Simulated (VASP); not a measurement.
# Cs2HgSe2 (Pbam) in VASP: a series of runs, part 2 of 2

VASP 6.6.1. Earlier steps stand in the parts before.

**3. Single point, PBEsol**

INCAR

```
SYSTEM = Cs2HgSe2
ALGO = Normal
EDIFF = 1E-6
ENCUT = 520
GGA = PS
ISIF = 2
ISMEAR = 0
LASPH = .TRUE.
LCHARG = .FALSE.
LREAL = .FALSE.
LUSENCCL = .FALSE.
LWAVE = .FALSE.
NBANDS = 53
NELM = 60
PREC = Accurate
SIGMA = 0.01
```

KPOINTS

```
k-points
0
G
  2 2 2
  0 0 0
```

POSCAR

```
Cs2HgSe2
1.0
    8.1849000000      0.0000000000      0.0000000000
    0.0000000000     10.3302000000      0.0000000000
    0.0000000000      0.0000000000      4.7112000000
Cs Hg Se
4 2 4
Direct
    0.3922200000      0.8331100000      0.5000000000
    0.6077800000      0.1668900000      0.5000000000
    0.8922200000      0.6668900000      0.5000000000
    0.1077800000      0.3331100000      0.5000000000
    0.5000000000      0.5000000000      0.0000000000
    0.0000000000      0.0000000000      0.0000000000
    0.2302500000      0.5944500000      0.0000000000
    0.7697500000      0.4055500000      0.0000000000
    0.7302500000      0.9055500000      0.0000000000
    0.2697500000      0.0944500000      0.0000000000
```

Potentials or basis: VASP PAW PBE potentials, release 64 (Cs_sv, Hg, Se).

Run with:

```bash
> cat potpaw_PBE.64/Cs_sv/POTCAR potpaw_PBE.64/Hg/POTCAR potpaw_PBE.64/Se/POTCAR > POTCAR
> mpirun -np 1 vasp_std > vasp.out
```

OUTCAR:

```text
SYSTEM = Cs2HgSe2
   EDIFF = 1E-6
   ENCUT = 520
   GGA = PS
   ISIF = 2
   ISMEAR = 0
   LASPH = .TRUE.
   LREAL = .FALSE.
   NELM = 60
   PREC = Accurate

 ion  position               nearest neighbor table
   1  0.392  0.833  0.500-
   2  0.608  0.167  0.500-
   3  0.892  0.667  0.500-
   4  0.108  0.333  0.500-
   5  0.500  0.500  0.000-   7 2.41   8 2.41
   6  0.000  0.000  0.000-   9 2.41  10 2.41
   7  0.230  0.594  0.000-   5 2.41
   8  0.770  0.406  0.000-   5 2.41
   9  0.730  0.906  0.000-   6 2.41
  10  0.270  0.094  0.000-   6 2.41

  LATTYP: Found a simple orthorhombic cell.
 ALAT       =     4.7112000000
 B/A-ratio  =     1.7373280693
 C/A-ratio  =     2.1926897606

  Lattice vectors:

 A1 = (   0.0000000000,   0.0000000000,   4.7112000000)
 A2 = (   8.1849000000,   0.0000000000,   0.0000000000)
 A3 = (   0.0000000000,  10.3302000000,   0.0000000000)

Analysis of symmetry for initial positions (statically):
=====================================================================
 Subroutine PRICEL returns:
 Original cell was already a primitive cell.

 Routine SETGRP: Setting up the symmetry group for a
 simple orthorhombic supercell.

 Subroutine GETGRP returns: Found  8 space group operations
 (whereof  4 operations were pure point group operations)
 out of a pool of  8 trial point group operations.

The static configuration has the point symmetry C_2h.
 The point group associated with its full space group is D_2h.

Analysis of symmetry for dynamics (positions and initial velocities):
=====================================================================
 Subroutine PRICEL returns:
 Original cell was already a primitive cell.

 Routine SETGRP: Setting up the symmetry group for a
 simple orthorhombic supercell.

[... 128 lines left out ...]
   LORBIT       =      0    0 simple, 1 ext, 2 COOP (PROOUT), +10 PAW based schemes
   GGA     = PS    functional components
   LHFCALC =     F    Hartree Fock is set to
   AEXX    =    0.0000 exact exchange contribution
   IVDW    =     0    specifies the selected vdW correction
   LEPSILON=     F    determine dielectric tensor
   LRPA    =     F    only Hartree local field effects (RPA)
 non-spin polarized calculation
 Gauss-broadening in eV      SIGMA  =   0.01
  energy-cutoff  :      520.00
  volume of cell :      398.34
 maximum number of plane-waves:     10770
 NGX is ok and might be reduce to    64
   NGX = 31   NGY = 39   NGZ = 17

 number of electron      83.9999991 magnetization

 Free energy of the ion-electron system (eV)
  ---------------------------------------------------
  ext. energy  EPLUGINS =         0.00000000
  ---------------------------------------------------
  free energy    TOTEN  =       -28.81316867 eV

  energy without entropy =      -28.81316867  energy(sigma->0) =      -28.81316867

 E-fermi :   0.6324     XC(G=0):  -8.1425

 val. band max:        0.5178637834   @ k =   0.5000   0.0000   0.0000
 cond. band min:       2.4253492240   @ k =   0.0000   0.0000   0.0000
 fundamental gap:      1.9074854406
 Fermi energy:         0.6323742336

 k-point     1 :       0.0000    0.0000    0.0000
  band No.  band energies     occupation
      1     -20.4462      2.00000
      2     -20.4101      2.00000
      3     -20.3747      2.00000
      4     -20.3437      2.00000
      5     -11.3617      2.00000
      6     -11.3009      2.00000
[... 437 lines left out ...]
     52       5.9827      0.00000
     53       6.4082      0.00000

------------------------ aborting loop because EDIFF is reached ----------------------------------------

  FORCE on cell =-STRESS in cart. coord.  units (eV):
  Direction    XX          YY          ZZ          XY          YZ          ZX
  --------------------------------------------------------------------------------------
  -------------------------------------------------------------------------------------
  Total        1.6564483     -0.0966346      1.2788280     -0.0000000      0.0000000      0.0000000
  in kB        6.6624629     -0.3886775      5.1436222     -0.0000000      0.0000000      0.0000000
  external PRESSURE =       3.8058025 kB  Pullay stress =       0.0000000 kB

 VOLUME and BASIS-vectors are now :
 -----------------------------------------------------------------------------
  energy-cutoff  :      520.00
  volume of cell :      398.34
      direct lattice vectors                 reciprocal lattice vectors
     8.184900000  0.000000000  0.000000000     0.122176203  0.000000000  0.000000000
     0.000000000 10.330200000  0.000000000     0.000000000  0.096803547  0.000000000
     0.000000000  0.000000000  4.711200000     0.000000000  0.000000000  0.212260146

 POSITION                                       TOTAL-FORCE (eV/Angst)
 -----------------------------------------------------------------------------------
      3.21028      8.60619      2.35560         0.007207      0.009073     -0.000000
      4.97462      1.72401      2.35560        -0.007207     -0.009073      0.000000
      7.30273      6.88911      2.35560         0.007207     -0.009073     -0.000000
      0.88217      3.44109      2.35560        -0.007207      0.009073      0.000000
      4.09245      5.16510      0.00000         0.000000      0.000000      0.000000
      0.00000      0.00000      0.00000         0.000000      0.000000      0.000000
      1.88457      6.14079      0.00000        -0.258584      0.095635      0.000000
      6.30033      4.18941      0.00000         0.258584     -0.095635     -0.000000
      5.97702      9.35451      0.00000        -0.258584     -0.095635      0.000000
      2.20788      0.97569      0.00000         0.258584      0.095635      0.000000
 -----------------------------------------------------------------------------------
    total drift:                                0.000000      0.000000      0.000000

  FREE ENERGIE OF THE ION-ELECTRON SYSTEM (eV)
  ---------------------------------------------------
  free  energy   TOTEN  =       -28.8131686673 eV

  energy  without entropy=      -28.8131686673  energy(sigma->0) =      -28.81316867
```

It took 60 s on 1 × NVIDIA H100 80GB with 1 thread of AMD EPYC 7R13 (Zen 3), shared host; peak memory 1.4 GiB.

What came out:

* Free energy: -28.8132 eV
* Pressure: 0.4 GPa
* Largest force: 0.276 eV/Å
* Band gap on the k mesh: 1.91 eV (least direct gap 1.93 eV)

Forces in eV/Å, atoms in the order of the input:
```
Cs   0.007  0.009  0.000
Cs  -0.007 -0.009  0.000
Cs   0.007 -0.009  0.000
Cs  -0.007  0.009  0.000
Hg   0.000  0.000  0.000
Hg   0.000  0.000  0.000
Se  -0.259  0.096  0.000
Se   0.259 -0.096  0.000
Se  -0.259 -0.096  0.000
Se   0.259  0.096  0.000
```

Stress tensor (GPa, compression positive):
```
 0.67  0.00  0.00
 0.00 -0.04  0.00
 0.00  0.00  0.51
```

Levels at points of the mesh, in eV from the valence-band top:
```csv
k point,band 40,band 41,band 42,band 43,band 44,band 45
"(0.00, 0.00, 0.00)",-0.19,-0.06,-0.03,1.91,2.77,3.08
"(0.50, 0.00, 0.00)",-0.10,0.00,0.00,2.52,2.52,3.28
"(0.00, 0.50, 0.00)",-0.53,-0.04,-0.04,2.41,2.41,3.39
"(0.50, 0.50, 0.00)",-0.22,-0.03,-0.03,2.86,2.86,2.90
"(0.00, 0.00, 0.50)",-0.60,-0.56,-0.31,2.74,2.76,2.80
"(0.50, 0.00, 0.50)",-0.61,-0.10,-0.10,2.37,2.37,2.61
"(0.00, 0.50, 0.50)",-0.61,-0.42,-0.42,2.76,2.76,2.88
"(0.50, 0.50, 0.50)",-0.70,-0.10,-0.10,2.32,2.32,3.12
```

Caveat: the k points lie up to 0.67 Å⁻¹ apart; the PAW data sets were made with another functional, which shifts forces and pressure a little; spin-orbit coupling is left out, which moves the levels of the heavy elements. A k mesh can miss the band edges.
